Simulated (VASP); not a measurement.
TlAgTe2, 4 atoms in the cell. It takes space group I-4m2 (No. 119, tetragonal). Conventional cell: a = 3.920 Å, b = 3.920 Å, c = 15.220 Å, α = 90.00°, β = 90.00°, γ = 90.00°. Around Tl (site symmetry -4m2) lie 8 Te at 3.41 Å and 4 Tl at 3.92 Å. Te (site symmetry 2mm) has 2 Ag at 2.67 Å as nearest neighbours. Around Ag (site symmetry -4m2) lie 4 Te at 2.67 Å. 

| Quantity | Value |
| --- | --- |
| Program | VASP 6.6.1 |
| Task | single point |
| Functional | PBE |
| Potentials or basis | VASP PAW PBE potentials, release 64 (Tl_d_GW, Te_GW, Ag_GW) |
| Cutoff | 500 eV |
| k mesh | 5 × 5 × 5 |
| Occupations | gaussian, width 0.02 eV |
| Spin | no spin polarisation |
| Further INCAR settings | ALGO = Normal; EDIFF = 1e-07; NBANDS = 27 |

Potentials or basis: VASP PAW PBE potentials, release 64 (Tl_d_GW, Te_GW, Ag_GW).

Launch:

```sh
$ cat potpaw_PBE.64/Tl_d_GW/POTCAR potpaw_PBE.64/Te_GW/POTCAR potpaw_PBE.64/Ag_GW/POTCAR > POTCAR
$ mpirun -np 1 vasp_std > vasp.out
```

Hardware: 1 thread of Intel(R) Xeon(R) Platinum 8259CL CPU @ 2.50GHz (Skylake/Cascade Lake), on a shared host.

Q: Estimate the wall time of this run.

A: Wall time 3.9 min on 1 thread of Intel(R) Xeon(R) Platinum 8259CL CPU @ 2.50GHz (Skylake/Cascade Lake), on a shared host, peak memory 0.54 GiB. Counts: scf iterations 15, k points 18.
